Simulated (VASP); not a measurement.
# Sb3Au (P1) in VASP: a series of runs

The runs below take Sb3Au through single point, with r2SCAN.

All numbers are computed with VASP 6.6.1; they aren't measurements. Logs are shortened: lines on timing, memory, paths and dates and some standing lists are left out, and cuts for length are marked.

## Step 1: The cell of the first run

The typed cell holds 4 atoms: a = 5.119 Å, b = 5.119 Å, c = 5.119 Å, α = 109.47°, β = 109.47°, γ = 109.47°.

## Step 2: Single point, r2SCAN

POSCAR

```
Sb3Au
1.0
   -2.9556054076      2.9556054076      2.9556054076
    2.9556054076     -2.9556054076      2.9556054076
    2.9556054076      2.9556054076     -2.9556054076
Sb Au
3 1
Direct
   -0.0005000668      0.4977856639      0.4978079943
    0.4972120081      0.0007105143      0.4979127106
    0.4969996997      0.4963017040      0.0002439433
    0.0038873592      0.0032159232      0.0024947512
```

INCAR.step1

```
SYSTEM = Sb3Au
  PREC = Accurate
  ENCUT = 520
  ISMEAR = -1
  SIGMA = 0.02
  LREAL = .FALSE.
  LASPH = .TRUE.
  NELM = 60
  NBANDS = 21
  GGA = PE
  ALGO = Normal
  EDIFF = 1E-4
  LWAVE = .TRUE.
  LCHARG = .FALSE.
```

INCAR.step2

```
SYSTEM = Sb3Au
  PREC = Accurate
  ENCUT = 520
  EDIFF = 1E-7
  ISMEAR = -1
  SIGMA = 0.02
  LREAL = .FALSE.
  LASPH = .TRUE.
  NELM = 60
  ALGO = Normal
  ISIF = 2
  LWAVE = .FALSE.
  LCHARG = .FALSE.
  METAGGA = R2SCAN
  LMIXTAU = .TRUE.
  NBANDS = 21
  ISTART = 1
```

KPOINTS

```
regular mesh
0
G
  4 4 4
  0 0 0
```

Potentials or basis: VASP PAW PBE potentials, release 64 (Sb, Au).

Started as:

```console
> cat potpaw_PBE.64/Sb/POTCAR potpaw_PBE.64/Au/POTCAR > POTCAR
> cp INCAR.step1 INCAR
> mpirun -np 1 vasp_std > vasp.out
> cp INCAR.step2 INCAR
> mpirun -np 1 vasp_std > vasp.out
```

OUTCAR:

```text
SYSTEM = Sb3Au
   PREC = Accurate
   ENCUT = 520
   EDIFF = 1E-7
   ISMEAR = -1
   LREAL = .FALSE.
   LASPH = .TRUE.
   NELM = 60
   ISIF = 2
   METAGGA = R2SCAN
   ISTART = 1

 ion  position               nearest neighbor table
   1  0.999  0.498  0.498-   4 2.94   3 2.95   2 2.95   2 2.96   3 2.96   4 2.97
   2  0.497  0.001  0.498-   4 2.93   3 2.95   1 2.95   1 2.96   3 2.96   4 2.98
   3  0.497  0.496  0.000-   4 2.92   2 2.95   1 2.95   1 2.96   2 2.96   4 2.99
   4  0.004  0.003  0.002-   3 2.92   2 2.93   1 2.94   1 2.97   2 2.98   3 2.99

  LATTYP: Found a body centered cubic cell.
 ALAT       =     5.9112108152

  Lattice vectors:

 A1 = (  -2.9556054076,   2.9556054076,   2.9556054076)
 A2 = (   2.9556054076,  -2.9556054076,   2.9556054076)
 A3 = (   2.9556054076,   2.9556054076,  -2.9556054076)

Analysis of symmetry for initial positions (statically):
=====================================================================
 Subroutine PRICEL returns:
 Original cell was already a primitive cell.

 Routine SETGRP: Setting up the symmetry group for a
 body centered cubic supercell.

 Subroutine GETGRP returns: Found  1 space group operations
 (whereof  1 operations were pure point group operations)
 out of a pool of 48 trial point group operations.

The static configuration has the point symmetry C_1 .

Analysis of symmetry for dynamics (positions and initial velocities):
=====================================================================
 Subroutine PRICEL returns:
 Original cell was already a primitive cell.

 Routine SETGRP: Setting up the symmetry group for a
 body centered cubic supercell.

 Subroutine GETGRP returns: Found  1 space group operations
 (whereof  1 operations were pure point group operations)
 out of a pool of 48 trial point group operations.

The dynamic configuration has the point symmetry C_1 .

 Subroutine INISYM returns: Found  1 space group operations
 (whereof  1 operations are pure point group operations),
 and found     1 'primitive' translations

----------------------------------------------------------------------------------------

                                     Primitive cell

  volume of cell :     103.2760

  direct lattice vectors                    reciprocal lattice vectors
    -2.955605408  2.955605408  2.955605408     0.000000000  0.169170079  0.169170079
     2.955605408 -2.955605408  2.955605408     0.169170079  0.000000000  0.169170079
     2.955605408  2.955605408 -2.955605408     0.169170079  0.169170079  0.000000000

  length of vectors
     5.119258733  5.119258733  5.119258733     0.239242620  0.239242620  0.239242620

  position of ions in fractional coordinates (direct lattice)
     0.999499933  0.497785664  0.497807994
     0.497212008  0.000710514  0.497912711
     0.496999700  0.496301704  0.000243943
     0.003887359  0.003215923  0.002494751

  ion indices of the primitive-cell ions
   primitive index   ion index
                 1           1
                 2           2
                 3           3
                 4           4

----------------------------------------------------------------------------------------

 KPOINTS: regular mesh

Automatic generation of k-mesh.
 Grid dimensions read from file:
 generate k-points for:    4    4    4

 Generating k-lattice:

  Cartesian coordinates                     Fractional coordinates (reciprocal lattice)
     0.000000000  0.042292520  0.042292520     0.250000000  0.000000000  0.000000000
     0.042292520  0.000000000  0.042292520     0.000000000  0.250000000  0.000000000
     0.042292520  0.042292520  0.000000000     0.000000000  0.000000000  0.250000000

  Length of vectors
     0.059810655  0.059810655  0.059810655

  Shift w.r.t. Gamma in fractional coordinates (k-lattice)
     0.000000000  0.000000000  0.000000000

 Subroutine IBZKPT returns following result:
 ===========================================

 Found     36 irreducible k-points:

 Following reciprocal coordinates:
            Coordinates               Weight
  0.000000  0.000000  0.000000      1.000000
  0.250000  0.000000  0.000000      2.000000
  0.000000  0.250000  0.000000      2.000000
  0.000000  0.000000  0.250000      2.000000
  0.250000  0.000000 -0.250000      2.000000
  0.250000 -0.250000  0.000000      2.000000
[... 16 lines left out ...]
  0.000000  0.500000 -0.250000      2.000000
 -0.250000  0.500000 -0.250000      2.000000
 [... further k-points ...]
   k-points           NKPTS =     36   k-points in BZ     NKDIM =     36   number of bands    NBANDS=     21
   number of dos      NEDOS =    301   number of ions     NIONS =      4
   total plane-waves  NPLWV =  64000
   dimension x,y,z NGX =    40 NGY =   40 NGZ =   40
   dimension x,y,z NGXF=    80 NGYF=   80 NGZF=   80
   ions per type =               3   1
   NGX,Y,Z   is equivalent  to a cutoff of  12.99, 12.99, 12.99 a.u.
   NGXF,Y,Z  is equivalent  to a cutoff of  25.98, 25.98, 25.98 a.u.
 SYSTEM =  Sb3Au
   PREC   = accura    normal or accurate (medium, high low for compatibility)
   ISTART =      1    job   : 0-new  1-cont  2-samecut
   ICHARG =      0    charge: 1-file 2-atom 10-const
   ISPIN  =      1    spin polarized calculation?
   LNONCOLLINEAR =      F non collinear calculations
   LSORBIT =      F    spin-orbit coupling
   LASPH  =      T    aspherical Exc in radial PAW
   ENCUT  =  520.0 eV  38.22 Ry    6.18 a.u.   9.52  9.52  9.52*2*pi/ulx,y,z
   NELM   =     60;   NELMIN=  2; NELMDL=  0     # of ELM steps
   EDIFF  = 0.1E-06   stopping-criterion for ELM
   LREAL  =      F    real-space projection
   EDIFFG = 0.1E-05   stopping-criterion for IOM
   NSW    =      0    number of steps for IOM
   IBRION =     -1    ionic relax: 0-MD 1-quasi-New 2-CG
   NFREE  =      0    steps in history (QN), initial steepest desc. (CG)
   ISIF   =      2    stress and relaxation
   ISYM   =      2    0-nonsym 1-usesym 2-fastsym
   POTIM  = 0.5000    time-step for ionic-motion
   TEBEG  =    0.0;   TEEND  =   0.0 temperature during run
   PSTRESS=    0.0 pullay stress
   NELECT =      26.0000    total number of electrons
   NUPDOWN=      -1.0000    fix difference up-down
   EMIN   =  10.00;   EMAX   =-10.00  energy-range for DOS
   EFERMI =   0.00;   METHOD = LEGACY
   ISMEAR =    -1;   SIGMA  =   0.02  broadening in eV -4-tet -1-fermi 0-gaus
   EFERMI_NEDOS =   21; number of points for ismear=-14 and -15
   IALGO  =     38    algorithm
   IMIX   =      4    mixing-type and parameters
     AMIX     =   0.40;   BMIX     =  1.00
     AMIX_MAG =   1.60;   BMIX_MAG =  1.00
  volume/ion in A,a.u.               =      25.82       174.24
  Fermi-wavevector in a.u.,A,eV,Ry     =   1.033712  1.953432 14.538644  1.068560
  Thomas-Fermi vector in A             =   2.167972
   LORBIT       =      0    0 simple, 1 ext, 2 COOP (PROOUT), +10 PAW based schemes
   METAGGA = R2SCAN    functional components
   LHFCALC =     F    Hartree Fock is set to
   AEXX    =    0.0000 exact exchange contribution
   IVDW    =     0    specifies the selected vdW correction
   LEPSILON=     F    determine dielectric tensor
   LRPA    =     F    only Hartree local field effects (RPA)
 non-spin polarized calculation
  energy-cutoff  :      520.00
  volume of cell :      103.28
 maximum number of plane-waves:      2808
 NGX is ok and might be reduce to    40
   NGX = 19   NGY = 19   NGZ = 19

 number of electron      26.0000001 magnetization

 Free energy of the ion-electron system (eV)
  ---------------------------------------------------
  ext. energy  EPLUGINS =         0.00000000
  ---------------------------------------------------
  free energy    TOTEN  =      -127.08697643 eV

  energy without entropy =     -127.07683402  energy(sigma->0) =     -127.08190522

 E-fermi :   7.6772     XC(G=0): -10.8522

 val. band max:        7.6710864744   @ k =   0.5000   0.0000   0.5000
 cond. band min:       7.8054817567   @ k =   0.0000   0.0000   0.5000
 fundamental gap:      0.1343952824
 Fermi energy:         7.6772136093

 k-point     1 :       0.0000    0.0000    0.0000
  band No.  band energies     occupation
      1      -5.3424      2.00000
      2      -0.0185      2.00000
      3      -0.0164      2.00000
      4       3.2339      2.00000
      5       3.2355      2.00000
      6       3.2420      2.00000
[... 13 lines left out ...]
     20      13.3782      0.00000
     21      13.3823      0.00000

 k-point     2 :       0.2500    0.0000    0.0000
  band No.  band energies     occupation
      1      -4.8356      2.00000
      2      -1.2882      2.00000
      3      -0.2574      2.00000
      4       2.5923      2.00000
      5       2.7430      2.00000
      6       2.9939      2.00000
[... 13 lines left out ...]
     20      13.7936      0.00000
     21      14.1342      0.00000

 k-point     3 :       0.0000    0.2500    0.0000
  band No.  band energies     occupation
      1      -4.8356      2.00000
      2      -1.2888      2.00000
      3      -0.2565      2.00000
      4       2.5922      2.00000
      5       2.7429      2.00000
      6       2.9944      2.00000
[... 13 lines left out ...]
     20      13.7936      0.00000
     21      14.1331      0.00000
[... 457 lines left out ...]
 k-point    23 :       0.0000    0.5000   -0.2500
  band No.  band energies     occupation
      1      -3.9069      2.00000
      2      -2.4010      2.00000
      3      -1.0864      2.00000
      4       2.2207      2.00000
      5       2.6332      2.00000
      6       2.9283      2.00000
[... 13 lines left out ...]
     20      14.5878      0.00000
     21      14.7649      0.00000

 k-point    24 :      -0.2500    0.5000   -0.2500
  band No.  band energies     occupation
      1      -3.9067      2.00000
      2      -2.4011      2.00000
      3      -1.0868      2.00000
      4       2.2218      2.00000
      5       2.6335      2.00000
      6       2.9245      2.00000
[... 13 lines left out ...]
     20      14.5895      0.00000
     21      14.7634      0.00000

 [... further k-points ...]

------------------------ aborting loop because EDIFF is reached ----------------------------------------

  FORCE on cell =-STRESS in cart. coord.  units (eV):
  Direction    XX          YY          ZZ          XY          YZ          ZX
  --------------------------------------------------------------------------------------
  -------------------------------------------------------------------------------------
  Total       -0.1294105     -0.0999033     -0.0836720     -0.0092269     -0.0183053     -0.0013608
  in kB       -2.0076167     -1.5498549     -1.2980501     -0.1431412     -0.2839803     -0.0211105
  external PRESSURE =      -1.6185072 kB  Pullay stress =       0.0000000 kB

 VOLUME and BASIS-vectors are now :
 -----------------------------------------------------------------------------
  energy-cutoff  :      520.00
  volume of cell :      103.28
      direct lattice vectors                 reciprocal lattice vectors
    -2.955605408  2.955605408  2.955605408     0.000000000  0.169170079  0.169170079
     2.955605408 -2.955605408  2.955605408     0.169170079  0.000000000  0.169170079
     2.955605408  2.955605408 -2.955605408     0.169170079  0.169170079  0.000000000

 POSITION                                       TOTAL-FORCE (eV/Angst)
 -----------------------------------------------------------------------------------
     -0.01155      2.95419      2.95406         0.021167     -0.007473      0.002424
      0.00417      2.93910      0.00003         0.015645      0.031390      0.011766
     -0.00134      0.00278      2.93509        -0.013697      0.014819      0.041026
      0.00539      0.00936      0.01362        -0.023114     -0.038735     -0.055216
 -----------------------------------------------------------------------------------
    total drift:                                0.000018      0.000024      0.000013

  FREE ENERGIE OF THE ION-ELECTRON SYSTEM (eV)
  ---------------------------------------------------
  free  energy   TOTEN  =      -127.0869764325 eV

  energy  without entropy=     -127.0768340168  energy(sigma->0) =     -127.08190522
```

Run time: 3.9 min. Hardware: 1 thread of Intel Xeon Platinum 8259CL at 2.50GHz (Skylake/Cascade Lake), shared host; peak memory 0.3 GiB.

Results:

- Free energy: -127.0870 eV
- Pressure: -0.2 GPa
- Largest force: 0.071 eV/Å
- Band gap on the k mesh: zero (bands 13 and 14 overlap by 3.09 eV)

Forces in eV/Å, atoms in the order of the input:
```
Sb   0.021 -0.007  0.002
Sb   0.016  0.031  0.012
Sb  -0.014  0.015  0.041
Au  -0.023 -0.039 -0.055
```

Caveat: the k points lie up to 0.38 Å⁻¹ apart, too coarse for converged energies and pressures of a metal; the atoms stand as in a frame of molecular dynamics; the PAW data sets were made with another functional, which shifts forces and pressure a little; spin-orbit coupling is left out, which moves the levels of the heavy elements.

## Step 3: Single point, r2SCAN

POSCAR

```
Sb3Au
1.0
   -2.9556054076      2.9556054076      2.9556054076
    2.9556054076     -2.9556054076      2.9556054076
    2.9556054076      2.9556054076     -2.9556054076
Sb Au
3 1
Direct
   -0.0010106221      0.4956062458      0.4956356814
    0.4944905691      0.0014643362      0.4958990792
    0.4940864218      0.4926444160      0.0004889015
    0.0076862425      0.0063580882      0.0049308003
```

INCAR.step1

```
ALGO     = Normal         # electronic algorithm
EDIFF    = 1E-4           # SCF threshold, eV
ENCUT    = 520            # plane-wave cutoff, eV
GGA      = PE             # functional
ISMEAR   = -1             # smearing method
LASPH    = True           # aspherical terms in the spheres
LCHARG   = False          # write CHGCAR
LREAL    = False          # projectors in reciprocal space
LWAVE    = True           # write WAVECAR
NBANDS   = 21             # bands
NELM     = 80             # most SCF steps
PREC     = Accurate       # precision mode
SIGMA    = 0.02           # smearing width, eV
```

INCAR.step2

```
ALGO     = Normal         # electronic algorithm
EDIFF    = 1E-6           # SCF threshold, eV
ENCUT    = 520            # plane-wave cutoff, eV
ISIF     = 2              # what is computed and relaxed
ISMEAR   = -1             # smearing method
ISTART   = 1            
LASPH    = True           # aspherical terms in the spheres
LCHARG   = False          # write CHGCAR
LMIXTAU  = True         
LREAL    = False          # projectors in reciprocal space
LWAVE    = False          # write WAVECAR
METAGGA  = R2SCAN         # meta-GGA
NBANDS   = 21             # bands
NELM     = 80             # most SCF steps
PREC     = Accurate       # precision mode
SIGMA    = 0.02           # smearing width, eV
```

KPOINTS

```
k-points
0
Gamma
  4 4 4
```

Potentials or basis: VASP PAW PBE potentials, release 64 (Sb, Au).

Started as:

```console
> cat potpaw_PBE.64/Sb/POTCAR potpaw_PBE.64/Au/POTCAR > POTCAR
> cp INCAR.step1 INCAR
> mpirun -np 1 vasp_std > vasp.out
> cp INCAR.step2 INCAR
> mpirun -np 1 vasp_std > vasp.out
```

OUTCAR:

```text
EDIFF = 1E-6
   ENCUT = 520
   ISIF = 2
   ISMEAR = -1
   ISTART = 1
   LASPH = True
   LREAL = False
   METAGGA = R2SCAN
   NELM = 80
   PREC = Accurate

 ion  position               nearest neighbor table
   1  0.999  0.496  0.496-   4 2.92   3 2.95   2 2.95   2 2.96   3 2.96   4 2.99
   2  0.494  0.001  0.496-   4 2.90   3 2.94   1 2.95   1 2.96   3 2.97   4 3.01
   3  0.494  0.493  0.000-   4 2.89   2 2.94   1 2.95   1 2.96   2 2.97   4 3.02
   4  0.008  0.006  0.005-   3 2.89   2 2.90   1 2.92   1 2.99   2 3.01   3 3.02

  LATTYP: Found a body centered cubic cell.
 ALAT       =     5.9112108152

  Lattice vectors:

 A1 = (  -2.9556054076,   2.9556054076,   2.9556054076)
 A2 = (   2.9556054076,  -2.9556054076,   2.9556054076)
 A3 = (   2.9556054076,   2.9556054076,  -2.9556054076)

Analysis of symmetry for initial positions (statically):
=====================================================================
 Subroutine PRICEL returns:
 Original cell was already a primitive cell.

 Routine SETGRP: Setting up the symmetry group for a
 body centered cubic supercell.

[... 169 lines left out ...]

 E-fermi :   7.6868     XC(G=0): -10.8514

 val. band max:        7.6866007670   @ k =  -0.2500   0.5000   0.0000
 cond. band min:       7.8071636661   @ k =   0.0000   0.0000   0.5000
 fundamental gap:      0.1205628991
 Fermi energy:         7.6868078484

 k-point     1 :       0.0000    0.0000    0.0000
  band No.  band energies     occupation
      1      -5.3421      2.00000
      2      -0.0261      2.00000
      3      -0.0179      2.00000
      4       3.2003      2.00000
      5       3.2062      2.00000
      6       3.2293      2.00000
[... 565 lines left out ...]
     20      14.5907      0.00000
     21      14.7683      0.00000

 [... further k-points ...]

------------------------ aborting loop because EDIFF is reached ----------------------------------------

  FORCE on cell =-STRESS in cart. coord.  units (eV):
  Direction    XX          YY          ZZ          XY          YZ          ZX
  --------------------------------------------------------------------------------------
  -------------------------------------------------------------------------------------
  Total       -0.1155772     -0.0131432      0.0460451     -0.0311958     -0.0669244     -0.0072601
  in kB       -1.7930130     -0.2038974      0.7143235     -0.4839571     -1.0382350     -0.1126306
  external PRESSURE =      -0.4275290 kB  Pullay stress =       0.0000000 kB

 VOLUME and BASIS-vectors are now :
 -----------------------------------------------------------------------------
  energy-cutoff  :      520.00
  volume of cell :      103.28
      direct lattice vectors                 reciprocal lattice vectors
    -2.955605408  2.955605408  2.955605408     0.000000000  0.169170079  0.169170079
     2.955605408 -2.955605408  2.955605408     0.169170079  0.000000000  0.169170079
     2.955605408  2.955605408 -2.955605408     0.169170079  0.169170079  0.000000000

 POSITION                                       TOTAL-FORCE (eV/Angst)
 -----------------------------------------------------------------------------------
     -0.02290      2.95271      2.95253         0.042680     -0.018591      0.000637
      0.00849      2.92287      0.00016         0.036350      0.062810      0.027310
     -0.00282      0.00571      2.91494        -0.032436      0.033770      0.083650
      0.01065      0.01850      0.02694        -0.046595     -0.077989     -0.111597
 -----------------------------------------------------------------------------------
    total drift:                                0.000055      0.000071      0.000103

  FREE ENERGIE OF THE ION-ELECTRON SYSTEM (eV)
  ---------------------------------------------------
  free  energy   TOTEN  =      -127.0830276448 eV

  energy  without entropy=     -127.0734358530  energy(sigma->0) =     -127.07823175
```

Wall time 4.6 min (1 thread of Intel Xeon Platinum 8259CL at 2.50GHz (Skylake/Cascade Lake), shared host); peak memory 0.3 GiB.

Results:

- Free energy: -127.0830 eV
- Pressure: 0.0 GPa
- Largest force: 0.144 eV/Å
- Band gap on the k mesh: zero (bands 13 and 14 overlap by 3.08 eV)

Forces in eV/Å, atoms in the order of the input:
```
Sb   0.043 -0.019  0.001
Sb   0.036  0.063  0.027
Sb  -0.032  0.034  0.084
Au  -0.047 -0.078 -0.112
```

Caveat: the k points lie up to 0.38 Å⁻¹ apart, too coarse for converged energies and pressures of a metal; the atoms stand as in a frame of molecular dynamics; the PAW data sets were made with another functional, which shifts forces and pressure a little; spin-orbit coupling is left out, which moves the levels of the heavy elements.

[end of part 1 of 2]
